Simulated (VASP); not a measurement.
# Sr3ScB3Se3O6 (R-3) in VASP: relaxation of the atoms with PBE

Aim: the relaxation of the atoms of Sr3ScB3Se3O6 with PBE.

All numbers are computed with VASP 6.6.1; they aren't measurements. Logs are shortened: lines on timing, memory, paths and dates and some standing lists are left out, and cuts for length are marked.

## 1. The cell of the first run

Symmetry: R-3, No. 148, trigonal system. Conventional cell: a = 12.135 Å, b = 12.135 Å, c = 9.184 Å, α = 90.00°, β = 90.00°, γ = 120.00°. Within 3.6 Å of Sr (site symmetry 1) lie 7 O at 2.50 to 2.85 Å and 3 Se at 2.52 to 3.52 Å and 5 B at 2.90 to 3.56 Å and 1 Sc at 3.40 Å. Sc (site symmetry -3) has 6 O at 2.08 Å within 2.8 Å. Sc (site symmetry -3) has 6 Se at 2.14 Å within 2.8 Å. B (site symmetry 1) has 2 O at 1.37 to 1.39 Å and 1 Se at 1.39 Å within 1.8 Å. Se (site symmetry 1) has 1 B at 1.39 Å within 1.9 Å. O (site symmetry 1) has 1 B at 1.37 Å within 1.8 Å. O (site symmetry 1) has 1 B at 1.39 Å within 1.9 Å.

## 2. Relaxation of the atoms, PBE

INCAR reads:

```
SYSTEM = Sr3ScB3Se3O6
PREC = Accurate
ENCUT = 520
EDIFF = 1E-7
ISMEAR = -1
SIGMA = 0.02
LREAL = Auto
LASPH = .TRUE.
NELM = 100
ALGO = Normal
ISIF = 2
LWAVE = .FALSE.
LCHARG = .FALSE.
GGA = PE
IBRION = 2
NSW = 80
EDIFFG = -0.02
LUSENCCL = .FALSE.
```

KPOINTS reads:

```
Automatic mesh
0
G
  3 3 3
  0 0 0
```

POSCAR reads:

```
Sr3ScB3Se3O6
1.0
    6.0675000000      3.5030727583      3.0613333333
   -6.0675000000      3.5030727583      3.0613333333
    0.0000000000     -7.0061455166      3.0613333333
Sr Sc B Se O
6 2 6 6 12
Direct
    0.3488668591      0.7387207464      0.8380381321
    0.8380381321      0.3488668591      0.7387207464
    0.7387207464      0.8380381321      0.3488668591
    0.6511331409      0.2612792536      0.1619618679
    0.1619618679      0.6511331409      0.2612792536
    0.2612792536      0.1619618679      0.6511331409
    0.5000000000      0.5000000000      0.5000000000
    0.0000000000      0.0000000000      0.0000000000
    0.9602730133      0.7100950383      0.6296776503
    0.6296776503      0.9602730133      0.7100950383
    0.7100950383      0.6296776503      0.9602730133
    0.0397269867      0.2899049617      0.3703223497
    0.3703223497      0.0397269867      0.2899049617
    0.2899049617      0.3703223497      0.0397269867
    0.0165586655      0.7396675767      0.8268116678
    0.8268116678      0.0165586655      0.7396675767
    0.7396675767      0.8268116678      0.0165586655
    0.9834413345      0.2603324233      0.1731883322
    0.1731883322      0.9834413345      0.2603324233
    0.2603324233      0.1731883322      0.9834413345
    0.1907423026      0.4455272056      0.9205534369
    0.9205534369      0.1907423026      0.4455272056
    0.4455272056      0.9205534369      0.1907423026
    0.8092576974      0.5544727944      0.0794465631
    0.0794465631      0.8092576974      0.5544727944
    0.5544727944      0.0794465631      0.8092576974
    0.4334428735      0.4931179948      0.2155055670
    0.2155055670      0.4334428735      0.4931179948
    0.4931179948      0.2155055670      0.4334428735
    0.5665571265      0.5068820052      0.7844944330
    0.7844944330      0.5665571265      0.5068820052
    0.5068820052      0.7844944330      0.5665571265
```

Potentials or basis: VASP PAW PBE potentials, release 64 (Sr_sv, Sc_sv, B, Se, O).

Run with:

```console
cat potpaw_PBE.64/Sr_sv/POTCAR potpaw_PBE.64/Sc_sv/POTCAR potpaw_PBE.64/B/POTCAR potpaw_PBE.64/Se/POTCAR potpaw_PBE.64/O/POTCAR > POTCAR
mpirun -np 1 vasp_std > vasp.out
```

OUTCAR:

```text
SYSTEM = Sr3ScB3Se3O6
   PREC = Accurate
   ENCUT = 520
   EDIFF = 1E-7
   ISMEAR = -1
   LREAL = Auto
   LASPH = .TRUE.
   NELM = 100
   ISIF = 2
   GGA = PE
   IBRION = 2
   NSW = 80
   EDIFFG = -0.02

 ion  position               nearest neighbor table
   1  0.349  0.739  0.838-  23 2.50  15 2.52  21 2.57  32 2.71  30 2.75  17 2.76  28 2.76  26 2.77
                            25 2.85   9 2.90  10 2.92  11 3.08   7 3.40  20 3.52  14 3.53  13 3.56
   2  0.838  0.349  0.739-  21 2.50  16 2.52  22 2.57  30 2.71  31 2.75  15 2.76  29 2.76  24 2.77
                            26 2.85  10 2.90  11 2.92   9 3.08   7 3.40  18 3.52  12 3.53  14 3.56
   3  0.739  0.838  0.349-  22 2.50  17 2.52  23 2.57  31 2.71  32 2.75  16 2.76  27 2.76  25 2.77
                            24 2.85  11 2.90   9 2.92  10 3.08   7 3.40  19 3.52  13 3.53  12 3.56
   4  0.651  0.261  0.162-  26 2.50  18 2.52  24 2.57  29 2.71  27 2.75  20 2.76  31 2.76  23 2.77
                            22 2.85  12 2.90  13 2.92  14 3.08   7 3.40  17 3.52  11 3.53  10 3.56
   5  0.162  0.651  0.261-  24 2.50  19 2.52  25 2.57  27 2.71  28 2.75  18 2.76  32 2.76  21 2.77
                            23 2.85  13 2.90  14 2.92  12 3.08   7 3.40  15 3.52   9 3.53  11 3.56
   6  0.261  0.162  0.651-  25 2.50  20 2.52  26 2.57  28 2.71  29 2.75  19 2.76  30 2.76  22 2.77
                            21 2.85  14 2.90  12 2.92  13 3.08   7 3.40  16 3.52  10 3.53   9 3.56
   7  0.500  0.500  0.500-  27 2.08  30 2.08  28 2.08  31 2.08  29 2.08  32 2.08   3 3.40   6 3.40
                             4 3.40   1 3.40   5 3.40   2 3.40
   8  0.000  0.000  0.000-  17 2.14  20 2.14  19 2.14  16 2.14  15 2.14  18 2.14   3 3.98   6 3.98
                             5 3.98   2 3.98   1 3.98   4 3.98
   9  0.960  0.710  0.630-  25 1.37  31 1.39  15 1.39   1 2.90   3 2.92   2 3.08   5 3.53   6 3.56

  10  0.630  0.960  0.710-  26 1.37  32 1.39  16 1.39   2 2.90   1 2.92   3 3.08   6 3.53   4 3.56

  11  0.710  0.630  0.960-  24 1.37  30 1.39  17 1.39   3 2.90   2 2.92   1 3.08   4 3.53   5 3.56
[... 11 lines left out ...]
  19  0.173  0.983  0.260-  13 1.39   8 2.14   5 2.52   6 2.76   3 3.52
  20  0.260  0.173  0.983-  14 1.39   8 2.14   6 2.52   4 2.76   1 3.52
[... 10 lines left out ...]
  31  0.784  0.567  0.507-   9 1.39   7 2.08   3 2.71   2 2.75   4 2.76
  32  0.507  0.784  0.567-  10 1.39   7 2.08   1 2.71   3 2.75   5 2.76

  LATTYP: Found a trigonal (rhomboedric) cell.
 ALAT       =     7.6457724775
 COS(alpha) =    -0.2595250964

  Lattice vectors:

 A1 = (   6.0675000000,   3.5030727583,   3.0613333333)
 A2 = (  -6.0675000000,   3.5030727583,   3.0613333333)
 A3 = (   0.0000000000,  -7.0061455166,   3.0613333333)

Analysis of symmetry for initial positions (statically):
=====================================================================
 Subroutine PRICEL returns:
 Original cell was already a primitive cell.

 Routine SETGRP: Setting up the symmetry group for a
 trigonal (rhombohedral) supercell.

 Subroutine GETGRP returns: Found  6 space group operations
 (whereof  6 operations were pure point group operations)
 out of a pool of 12 trial point group operations.

The static configuration has the point symmetry S_6 .

Analysis of symmetry for dynamics (positions and initial velocities):
=====================================================================
 Subroutine PRICEL returns:
 Original cell was already a primitive cell.

 Routine SETGRP: Setting up the symmetry group for a
 trigonal (rhombohedral) supercell.

 Subroutine GETGRP returns: Found  6 space group operations
 (whereof  6 operations were pure point group operations)
 out of a pool of 12 trial point group operations.

The dynamic configuration has the point symmetry S_6 .

 Subroutine INISYM returns: Found  6 space group operations
 (whereof  6 operations are pure point group operations),
 and found     1 'primitive' translations

----------------------------------------------------------------------------------------

                                     Primitive cell

  volume of cell :     390.4099

  direct lattice vectors                    reciprocal lattice vectors
     6.067500000  3.503072758  3.061333333     0.082406263  0.047577278  0.108885017
    -6.067500000  3.503072758  3.061333333    -0.082406263  0.047577278  0.108885017
     0.000000000 -7.006145517  3.061333333     0.000000000 -0.095154556  0.108885017

  length of vectors
     7.645772477  7.645772477  7.645772477     0.144604068  0.144604068  0.144604068

  position of ions in fractional coordinates (direct lattice)
     0.348866859  0.738720746  0.838038132
     0.838038132  0.348866859  0.738720746
     0.738720746  0.838038132  0.348866859
     0.651133141  0.261279254  0.161961868
     0.161961868  0.651133141  0.261279254
     0.261279254  0.161961868  0.651133141
[... 24 lines left out ...]
     0.784494433  0.566557127  0.506882005
     0.506882005  0.784494433  0.566557127

  ion indices of the primitive-cell ions
   primitive index   ion index
                 1           1
                 2           2
                 3           3
                 4           4
                 5           5
                 6           6
[... 24 lines left out ...]
                31          31
                32          32

----------------------------------------------------------------------------------------

 KPOINTS: Automatic mesh

Automatic generation of k-mesh.
 Grid dimensions read from file:
 generate k-points for:    3    3    3

 Generating k-lattice:

  Cartesian coordinates                     Fractional coordinates (reciprocal lattice)
     0.027468754  0.015859093  0.036295006     0.333333333  0.000000000 -0.000000000
    -0.027468754  0.015859093  0.036295006     0.000000000  0.333333333 -0.000000000
     0.000000000 -0.031718185  0.036295006    -0.000000000 -0.000000000  0.333333333

  Length of vectors
     0.048201356  0.048201356  0.048201356

  Shift w.r.t. Gamma in fractional coordinates (k-lattice)
     0.000000000  0.000000000  0.000000000

 Subroutine IBZKPT returns following result:
 ===========================================

 Found      6 irreducible k-points:

 Following reciprocal coordinates:
            Coordinates               Weight
  0.000000  0.000000  0.000000      1.000000
  0.333333  0.000000  0.000000      6.000000
  0.333333  0.333333  0.000000      6.000000
 -0.333333  0.333333  0.000000      6.000000
  0.333333  0.333333  0.333333      2.000000
 -0.333333  0.333333  0.333333      6.000000
   k-points           NKPTS =      6   k-points in BZ     NKDIM =      6   number of bands    NBANDS=    124
   number of dos      NEDOS =    301   number of ions     NIONS =     32
   total plane-waves  NPLWV = 216000
   dimension x,y,z NGX =    60 NGY =   60 NGZ =   60
   dimension x,y,z NGXF=   120 NGYF=  120 NGZF=  120
   ions per type =               6   2   6   6  12
   NGX,Y,Z   is equivalent  to a cutoff of  13.05, 13.05, 13.05 a.u.
   NGXF,Y,Z  is equivalent  to a cutoff of  26.09, 26.09, 26.09 a.u.
 SYSTEM =  Sr3ScB3Se3O6
   PREC   = accura    normal or accurate (medium, high low for compatibility)
   ISTART =      0    job   : 0-new  1-cont  2-samecut
   ICHARG =      2    charge: 1-file 2-atom 10-const
   ISPIN  =      1    spin polarized calculation?
   LNONCOLLINEAR =      F non collinear calculations
   LSORBIT =      F    spin-orbit coupling
   LASPH  =      T    aspherical Exc in radial PAW
   ENCUT  =  520.0 eV  38.22 Ry    6.18 a.u.  14.22 14.22 14.22*2*pi/ulx,y,z
   NELM   =    100;   NELMIN=  2; NELMDL= -5     # of ELM steps
   EDIFF  = 0.1E-06   stopping-criterion for ELM
   LREAL  =      T    real-space projection
   EDIFFG = -.2E-01   stopping-criterion for IOM
   NSW    =     80    number of steps for IOM
   IBRION =      2    ionic relax: 0-MD 1-quasi-New 2-CG
   NFREE  =      1    steps in history (QN), initial steepest desc. (CG)
   ISIF   =      2    stress and relaxation
   ISYM   =      2    0-nonsym 1-usesym 2-fastsym
   POTIM  = 0.5000    time-step for ionic-motion
   TEBEG  =    0.0;   TEEND  =   0.0 temperature during run
   PSTRESS=    0.0 pullay stress
   NELECT =     208.0000    total number of electrons
   NUPDOWN=      -1.0000    fix difference up-down
   EMIN   =  10.00;   EMAX   =-10.00  energy-range for DOS
   EFERMI =   0.00;   METHOD = LEGACY
   ISMEAR =    -1;   SIGMA  =   0.02  broadening in eV -4-tet -1-fermi 0-gaus
   EFERMI_NEDOS =   21; number of points for ismear=-14 and -15
   IALGO  =     38    algorithm
   IMIX   =      4    mixing-type and parameters
     AMIX     =   0.40;   BMIX     =  1.00
     AMIX_MAG =   1.60;   BMIX_MAG =  1.00
  volume/ion in A,a.u.               =      12.20        82.33
  Fermi-wavevector in a.u.,A,eV,Ry     =   1.327157  2.507963 23.964567  1.761346
  Thomas-Fermi vector in A             =   2.456490
   LORBIT       =      0    0 simple, 1 ext, 2 COOP (PROOUT), +10 PAW based schemes
   GGA     = PE    functional components
   LHFCALC =     F    Hartree Fock is set to
   AEXX    =    0.0000 exact exchange contribution
   IVDW    =     0    specifies the selected vdW correction
   LEPSILON=     F    determine dielectric tensor
   LRPA    =     F    only Hartree local field effects (RPA)
 conjugate gradient relaxation of ions
 non-spin polarized calculation
  energy-cutoff  :      520.00
  volume of cell :      390.41
 maximum number of plane-waves:     10535
 NGX is ok and might be reduce to    60
   NGX = 29   NGY = 29   NGZ = 29

--------------------------------------- Ionic step        1  -------------------------------------------

 number of electron     207.9999998 magnetization

 Free energy of the ion-electron system (eV)
  ---------------------------------------------------
  ext. energy  EPLUGINS =         0.00000000
  ---------------------------------------------------
  free energy    TOTEN  =      -151.09255629 eV

  energy without entropy =     -151.09255629  energy(sigma->0) =     -151.09255629

------------------------ aborting loop because EDIFF is reached ----------------------------------------

  FORCE on cell =-STRESS in cart. coord.  units (eV):
  Direction    XX          YY          ZZ          XY          YZ          ZX
  --------------------------------------------------------------------------------------
  -------------------------------------------------------------------------------------
  Total      189.4767427    189.4767427    213.2076796     -0.0000086      0.0000000     -0.0000000
  in kB      777.5810697    777.5810697    874.9688918     -0.0000353      0.0000000     -0.0000000
  external PRESSURE =     810.0436771 kB  Pullay stress =       0.0000000 kB
[... 179 lines left out ...]
  FREE ENERGIE OF THE ION-ELECTRON SYSTEM (eV)
  ---------------------------------------------------
  free  energy   TOTEN  =      -156.0713654992 eV

  energy  without entropy=     -156.0506397085  energy(sigma->0) =     -156.06100260

[... ionic steps 4 to 64 ...]

--------------------------------------- Ionic step       65  -------------------------------------------

 number of electron     208.0000006 magnetization

------------------------ aborting loop because EDIFF is reached ----------------------------------------
[... 127 lines left out ...]
--------------------------------------- Ionic step       67  -------------------------------------------

 number of electron     208.0000006 magnetization

 Free energy of the ion-electron system (eV)
  ---------------------------------------------------
  ext. energy  EPLUGINS =         0.00000000
  ---------------------------------------------------
  free energy    TOTEN  =      -200.97417065 eV

  energy without entropy =     -200.97417065  energy(sigma->0) =     -200.97417065

 E-fermi :   5.6675     XC(G=0): -11.1324

 val. band max:        5.1636260426   @ k =   0.0000   0.0000   0.0000
 cond. band min:       7.6320928733   @ k =   0.3333   0.0000   0.0000
 fundamental gap:      2.4684668307
 Fermi energy:         5.6674933323

 k-point     1 :       0.0000    0.0000    0.0000
  band No.  band energies     occupation
      1     -43.4898      2.00000
      2     -43.0879      2.00000
      3     -28.0888      2.00000
      4     -28.0415      2.00000
      5     -28.0415      2.00000
      6     -27.9964      2.00000
[... 703 lines left out ...]
    115       9.6067      0.00000
    116      10.0350      0.00000
 [bands above 116 left out]

------------------------ aborting loop because EDIFF is reached ----------------------------------------

  FORCE on cell =-STRESS in cart. coord.  units (eV):
  Direction    XX          YY          ZZ          XY          YZ          ZX
  --------------------------------------------------------------------------------------
  -------------------------------------------------------------------------------------
  Total       87.7780469     87.7780469     93.2912949      0.0000001      0.0000000      0.0000000
  in kB      360.2265197    360.2265197    382.8519736      0.0000004      0.0000000      0.0000000
  external PRESSURE =     367.7683377 kB  Pullay stress =       0.0000000 kB
[... 47 lines left out ...]
  FREE ENERGIE OF THE ION-ELECTRON SYSTEM (eV)
  ---------------------------------------------------
  free  energy   TOTEN  =      -200.9741706492 eV

  energy  without entropy=     -200.9741706492  energy(sigma->0) =     -200.97417065

 reached required accuracy - stopping structural energy minimisation
```

Run time: 1.8 h. Hardware: 1 × NVIDIA H100 80GB with 1 thread of AMD EPYC 7R13 (Zen 3), shared host; peak memory 1.6 GiB.

What came out:

```yaml
Free_energy: -200.9742 eV
Pressure_after_relaxing: 36.8 GPa
Largest_force_after_relaxing: 0.017 eV/Å
Band_gap_on_the_k_mesh: 2.47 eV (least direct gap 2.51 eV)
```

Forces on the atoms (eV/Å):
```
Sr   0.000  0.001  0.005
Sr   0.000  0.000  0.005
Sr   0.001  0.000  0.005
Sr   0.000 -0.001 -0.005
Sr   0.000  0.000 -0.005
Sr  -0.001  0.000 -0.005
Sc   0.000  0.000  0.000
Sc   0.000  0.000  0.000
B   -0.001 -0.006  0.003
B    0.006  0.002  0.003
B   -0.005  0.004  0.003
B    0.001  0.006 -0.003
B   -0.006 -0.002 -0.003
B    0.005 -0.004 -0.003
Se   0.004  0.000  0.004
Se  -0.002  0.003  0.004
Se  -0.002 -0.003  0.004
Se  -0.004  0.000 -0.004
Se   0.002 -0.003 -0.004
Se   0.002  0.003 -0.004
O   -0.010  0.005 -0.007
O    0.001 -0.011 -0.007
O    0.009  0.007 -0.007
O    0.010 -0.005  0.007
O   -0.001  0.011  0.007
O   -0.009 -0.007  0.007
O    0.002  0.011 -0.013
O   -0.010 -0.004 -0.013
O    0.008 -0.007 -0.013
O   -0.002 -0.011  0.013
O    0.010  0.004  0.013
O   -0.008  0.007  0.013
```

Stress tensor (GPa, compression positive):
```
36.02  0.00  0.00
 0.00 36.02  0.00
 0.00  0.00 38.29
```

Final structure:
```yaml
crystal:
  lattice:
    - [6.06750, 3.50307, 3.06133]
    - [-6.06750, 3.50307, 3.06133]
    - [0.00000, -7.00615, 3.06133]
  atoms:
    - { symbol: Sr, position: [0.31101, 0.67150, 0.80085] }
    - { symbol: Sr, position: [0.80085, 0.31101, 0.67150] }
    - { symbol: Sr, position: [0.67150, 0.80085, 0.31101] }
    - { symbol: Sr, position: [0.68899, 0.32850, 0.19915] }
    - { symbol: Sr, position: [0.19915, 0.68899, 0.32850] }
    - { symbol: Sr, position: [0.32850, 0.19915, 0.68899] }
    - { symbol: Sc, position: [0.50000, 0.50000, 0.50000] }
    - { symbol: Sc, position: [0.00000, 0.00000, 0.00000] }
    - { symbol: B, position: [0.94631, 0.73424, 0.61963] }
    - { symbol: B, position: [0.61963, 0.94631, 0.73424] }
    - { symbol: B, position: [0.73424, 0.61963, 0.94631] }
    - { symbol: B, position: [0.05369, 0.26576, 0.38037] }
    - { symbol: B, position: [0.38037, 0.05369, 0.26576] }
    - { symbol: B, position: [0.26576, 0.38037, 0.05369] }
    - { symbol: Se, position: [0.00165, 0.67387, 0.91868] }
    - { symbol: Se, position: [0.91868, 0.00165, 0.67387] }
    - { symbol: Se, position: [0.67387, 0.91868, 0.00165] }
    - { symbol: Se, position: [0.99835, 0.32613, 0.08132] }
    - { symbol: Se, position: [0.08132, 0.99835, 0.32613] }
    - { symbol: Se, position: [0.32613, 0.08132, 0.99835] }
    - { symbol: O, position: [0.23552, 0.40884, 0.88504] }
    - { symbol: O, position: [0.88504, 0.23552, 0.40884] }
    - { symbol: O, position: [0.40884, 0.88504, 0.23552] }
    - { symbol: O, position: [0.76448, 0.59116, 0.11496] }
    - { symbol: O, position: [0.11496, 0.76448, 0.59116] }
    - { symbol: O, position: [0.59116, 0.11496, 0.76448] }
    - { symbol: O, position: [0.41751, 0.49271, 0.22336] }
    - { symbol: O, position: [0.22336, 0.41751, 0.49271] }
    - { symbol: O, position: [0.49271, 0.22336, 0.41751] }
    - { symbol: O, position: [0.58249, 0.50729, 0.77664] }
    - { symbol: O, position: [0.77664, 0.58249, 0.50729] }
    - { symbol: O, position: [0.50729, 0.77664, 0.58249] }
```

Levels at points of the mesh, in eV from the valence-band top:
```csv
k point,band 102,band 103,band 104,band 105,band 106,band 107
"(0.00, 0.00, 0.00)",-0.76,0.00,0.00,2.63,2.63,2.75
```

A k mesh can miss the band edges.
